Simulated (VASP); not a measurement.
# RbLuS2 (R-3m) in VASP: notebook, part 3 of 3

VASP 6.6.1. The steps go on from the part before.

**5. Single point, PBEsol**

This run uses another cell than the first one, of 24.33 Å³/atom.

The input, INCAR:

```
SYSTEM = RbLuS2
ALGO = Normal
EDIFF = 1E-6
ENCUT = 520
GGA = PS
ISIF = 2
ISMEAR = 0
LASPH = .TRUE.
LCHARG = .FALSE.
LREAL = .FALSE.
LWAVE = .FALSE.
NBANDS = 31
NELM = 80
PREC = Accurate
SIGMA = 0.01
```

The input, KPOINTS:

```
k-points
0
G
  6 6 6
  0 0 0
```

The input, POSCAR:

```
RbLuS2
1.0
    1.9417959962      1.1210964411      7.4512786388
   -1.9417959962      1.1210964411      7.4512786388
    0.0000000000     -2.2421928822      7.4512786388
Rb Lu S
1 1 2
Direct
    0.0000000000      0.0000000000      0.0000000000
    0.5000000000      0.5000000000      0.5000000000
    0.2311665302      0.2311665302      0.2311665302
    0.7688334698      0.7688334698      0.7688334698
```

Potentials or basis: VASP PAW PBE potentials, release 64 (Rb_sv, Lu, S).

Run with:

```
$ cat potpaw_PBE.64/Rb_sv/POTCAR potpaw_PBE.64/Lu/POTCAR potpaw_PBE.64/S/POTCAR > POTCAR
$ mpirun -np 1 vasp_std > vasp.out
```

OUTCAR:

```text
SYSTEM = RbLuS2
   EDIFF = 1E-6
   ENCUT = 520
   GGA = PS
   ISIF = 2
   ISMEAR = 0
   LASPH = .TRUE.
   LREAL = .FALSE.
   NELM = 80
   PREC = Accurate

 ion  position               nearest neighbor table
   1  0.000  0.000  0.000-   4 3.20   3 3.20   4 3.20   4 3.20   3 3.20   3 3.20   2 4.35   2 4.35
                             2 4.35   2 4.35   2 4.35   2 4.35
   2  0.500  0.500  0.500-   3 2.67   4 2.67   3 2.67   3 2.67   4 2.67   4 2.67   1 4.35   1 4.35
                             1 4.35   1 4.35   1 4.35   1 4.35
   3  0.231  0.231  0.231-   2 2.67   2 2.67   2 2.67   1 3.20   1 3.20   1 3.20
   4  0.769  0.769  0.769-   2 2.67   2 2.67   2 2.67   1 3.20   1 3.20   1 3.20

  LATTYP: Found a trigonal (rhomboedric) cell.
 ALAT       =     7.7813226558
 COS(alpha) =     0.8754538376

  Lattice vectors:

 A1 = (   1.9417959962,   1.1210964411,   7.4512786388)
 A2 = (  -1.9417959962,   1.1210964411,   7.4512786388)
 A3 = (   0.0000000000,  -2.2421928822,   7.4512786388)

Analysis of symmetry for initial positions (statically):
=====================================================================
 Subroutine PRICEL returns:
 Original cell was already a primitive cell.

[... 175 lines left out ...]

 val. band max:        2.2067019241   @ k =   0.0000   0.0000   0.0000
 cond. band min:       4.1560082285   @ k =   0.5000   0.5000  -0.0000
 fundamental gap:      1.9493063044
 Fermi energy:         2.2516118890

 k-point     1 :       0.0000    0.0000    0.0000
  band No.  band energies     occupation
      1     -52.6554      2.00000
      2     -23.7218      2.00000
      3     -23.4170      2.00000
      4     -23.2940      2.00000
      5     -23.2940      2.00000
      6      -9.7795      2.00000
[... 805 lines left out ...]
     30       9.1941      0.00000
     31       9.3923      0.00000

 [... further k-points ...]

------------------------ aborting loop because EDIFF is reached ----------------------------------------

  FORCE on cell =-STRESS in cart. coord.  units (eV):
  Direction    XX          YY          ZZ          XY          YZ          ZX
  --------------------------------------------------------------------------------------
  -------------------------------------------------------------------------------------
  Total        1.3314420      1.3314420      1.3304548      0.0000000      0.0000000      0.0000000
  in kB       21.9181651     21.9181651     21.9019137      0.0000000      0.0000000      0.0000000
  external PRESSURE =      21.9127480 kB  Pullay stress =       0.0000000 kB

 VOLUME and BASIS-vectors are now :
 -----------------------------------------------------------------------------
  energy-cutoff  :      520.00
  volume of cell :       97.33
      direct lattice vectors                 reciprocal lattice vectors
     1.941795996  1.121096441  7.451278639     0.257493579  0.148663987  0.044735051
    -1.941795996  1.121096441  7.451278639    -0.257493579  0.148663987  0.044735051
     0.000000000 -2.242192882  7.451278639     0.000000000 -0.297327974  0.044735051

 POSITION                                       TOTAL-FORCE (eV/Angst)
 -----------------------------------------------------------------------------------
      0.00000      0.00000      0.00000         0.000000      0.000000     -0.000000
      0.00000      0.00000     11.17692         0.000000     -0.000000      0.000000
      0.00000      0.00000      5.16746         0.000000      0.000000      0.024244
      0.00000      0.00000     17.18638         0.000000     -0.000000     -0.024244
 -----------------------------------------------------------------------------------
    total drift:                               -0.000000      0.000000      0.000000

  FREE ENERGIE OF THE ION-ELECTRON SYSTEM (eV)
  ---------------------------------------------------
  free  energy   TOTEN  =       -22.0939643543 eV

  energy  without entropy=      -22.0939643543  energy(sigma->0) =      -22.09396435
```

OSZICAR:

```text
N       E                     dE             d eps       ncg     rms          rms(c)
DAV:   1     0.317623592337E+03    0.31762E+03   -0.19484E+04  2936   0.392E+03
DAV:   2     0.167442232420E+02   -0.30088E+03   -0.28195E+03  2548   0.627E+02
DAV:   3    -0.202164544495E+02   -0.36961E+02   -0.36389E+02  2608   0.119E+02
DAV:   4    -0.230571609417E+02   -0.28407E+01   -0.28254E+01  3339   0.307E+01
DAV:   5    -0.231518182160E+02   -0.94657E-01   -0.94588E-01  2766   0.406E+00    0.894E+00
DAV:   6    -0.221207996716E+02    0.10310E+01   -0.16261E+00  3342   0.587E+01    0.594E+00
DAV:   7    -0.221117662861E+02    0.90334E-02   -0.22732E+00  2764   0.680E+00    0.305E+00
DAV:   8    -0.220924767215E+02    0.19290E-01   -0.24143E-01  2802   0.619E+00    0.124E+00
DAV:   9    -0.220937401465E+02   -0.12634E-02   -0.26480E-02  2894   0.182E+00    0.403E-01
DAV:  10    -0.220934828789E+02    0.25727E-03   -0.40241E-03  3456   0.801E-01    0.231E-01
DAV:  11    -0.220939008806E+02   -0.41800E-03   -0.10881E-03  2452   0.198E-01    0.669E-02
DAV:  12    -0.220939589576E+02   -0.58077E-04   -0.11395E-04  2827   0.770E-02    0.168E-02
DAV:  13    -0.220939631059E+02   -0.41483E-05   -0.38134E-05  2904   0.539E-02    0.728E-03
DAV:  14    -0.220939645017E+02   -0.13958E-05   -0.83630E-06  2752   0.196E-02    0.641E-03
DAV:  15    -0.220939643543E+02    0.14743E-06   -0.72050E-07  1700   0.959E-03
   1 F= -.22093964E+02 E0= -.22093964E+02  d E =-.909273E-13
```

It took 4.2 min on 1 thread of AMD EPYC 9R45 (Zen 5), shared host; peak memory 0.47 GiB.

Results:

| Quantity | Value |
| --- | --- |
| Free energy | -22.0940 eV |
| Pressure | 2.2 GPa |
| Largest force | 0.024 eV/Å |
| Band gap on the k mesh | 1.95 eV (least direct gap 2.79 eV) |

Forces in eV/Å, atoms in the order of the input:
```
Rb   0.000  0.000  0.000
Lu   0.000  0.000  0.000
S    0.000  0.000  0.024
S    0.000  0.000 -0.024
```

Levels at points of the mesh, in eV from the valence-band top:
| k point | band 21 | band 22 | band 23 | band 24 | band 25 | band 26 |
| --- | --- | --- | --- | --- | --- | --- |
| (0.00, 0.00, 0.00) | -0.31 | 0.00 | 0.00 | 3.13 | 3.61 | 3.61 |
| (0.50, 0.00, 0.00) | -1.55 | -1.42 | -1.00 | 2.51 | 4.05 | 5.41 |
| (0.50, 0.50, 0.00) | -1.74 | -0.89 | -0.84 | 1.95 | 4.74 | 5.67 |
| (0.50, 0.50, 0.50) | -1.23 | -0.13 | -0.13 | 3.69 | 3.69 | 3.73 |

Caveat: the PAW data sets were made with another functional, which shifts forces and pressure a little; spin-orbit coupling is left out, which moves the levels of the heavy elements. A k mesh can miss the band edges.

**6. Single point, PBEsol**

This run uses another cell than the first one, of 25.27 Å³/atom.

The input, INCAR:

```
ALGO = Normal ; EDIFF = 1E-7
ENCUT = 520 ; GGA = PS
ISIF = 2 ; ISMEAR = 0
LASPH = T ; LCHARG = T
LELF = T ; LREAL = F
LVHAR = T ; LWAVE = F
NBANDS = 31 ; NELM = 100
PREC = Accurate ; SIGMA = 0.01
```

The input, KPOINTS:

```
k-points
0
Gamma
  6 6 6
```

The input, POSCAR:

```
RbLuS2
1.0
    1.9674398821      1.1359019455      7.5391992770
   -1.9674398821      1.1359019455      7.5391992770
    0.0000000000     -2.2718038911      7.5391992770
Rb Lu S
1 1 2
Direct
    0.0000000000      0.0000000000      0.0000000000
    0.5000000000      0.5000000000      0.5000000000
    0.2302345203      0.2302345203      0.2302345203
    0.7697654797      0.7697654797      0.7697654797
```

Potentials or basis: VASP PAW PBE potentials, release 64 (Rb_sv, Lu, S).

Run with:

```
$ cat potpaw_PBE.64/Rb_sv/POTCAR potpaw_PBE.64/Lu/POTCAR potpaw_PBE.64/S/POTCAR > POTCAR
$ mpirun -np 1 vasp_std > vasp.out
```

Wall time 4.4 min (1 thread of AMD EPYC 9R45 (Zen 5), shared host); peak memory 0.53 GiB.

It converged, with:

| Item | Value |
| --- | --- |
| Free energy | -22.1209 eV |
| Pressure | 0.1 GPa |
| Largest force | 0.023 eV/Å |
| Band gap on the k mesh | 2.07 eV (least direct gap 2.92 eV) |

Forces on the atoms (eV/Å):
```
Rb   0.000  0.000  0.000
Lu   0.000  0.000  0.000
S    0.000  0.000  0.023
S    0.000  0.000 -0.023
```

Levels at points of the mesh, in eV from the valence-band top:
| k point | band 19 | band 20 | band 21 | band 22 | band 23 | band 24 | band 25 | band 26 | band 27 | band 28 |
| --- | --- | --- | --- | --- | --- | --- | --- | --- | --- | --- |
| (0.00, 0.00, 0.00) | -1.82 | -1.82 | -0.29 | 0.00 | 0.00 | 3.09 | 3.63 | 3.63 | 3.64 | 5.47 |
| (0.50, 0.00, 0.00) | -2.57 | -1.54 | -1.46 | -1.33 | -0.98 | 2.60 | 4.10 | 5.25 | 5.72 | 6.06 |
| (0.50, 0.50, 0.00) | -2.25 | -1.82 | -1.65 | -0.85 | -0.84 | 2.07 | 4.62 | 5.60 | 5.63 | 5.72 |
| (0.50, 0.50, 0.50) | -1.77 | -1.77 | -1.16 | -0.11 | -0.11 | 3.69 | 3.71 | 3.71 | 3.96 | 5.32 |

Caveat: the PAW data sets were made with another functional, which shifts forces and pressure a little; spin-orbit coupling is left out, which moves the levels of the heavy elements. A k mesh can miss the band edges.

**7. Summary**

| cell | gap on the mesh (eV) | pressure (GPa) | largest force (eV/Å) |
| --- | --- | --- | --- |
| a = 7.611 Å, angles 28.8°, 4 atoms, atomic positions A | 1.67 | 7.3 | 0.02 |
| a = 7.704 Å, angles 28.9°, 4 atoms, atomic positions B | 1.83 | 4.2 | 0.02 |
| a = 7.781 Å, angles 28.9°, 4 atoms, atomic positions C | 1.95 | 2.2 | 0.02 |
| a = 7.874 Å, angles 28.9°, 4 atoms, atomic positions D | 2.07 | 0.1 | 0.02 |

Alike in all rows: task single point; level PBEsol; potentials or basis VASP PAW PBE potentials, release 64 (Rb_sv, Lu, S); no spin polarisation; k mesh 6 × 6 × 6; cutoff (eV) 520; smearing gaussian 0.01 eV.

Caveats: the PAW data sets were made with another functional, which shifts forces and pressure a little; spin-orbit coupling is left out, which moves the levels of the heavy elements; the cell stands under pressure (at least some runs).

Total energies depend on the potentials used, so only differences within one code and one set of settings carry meaning.
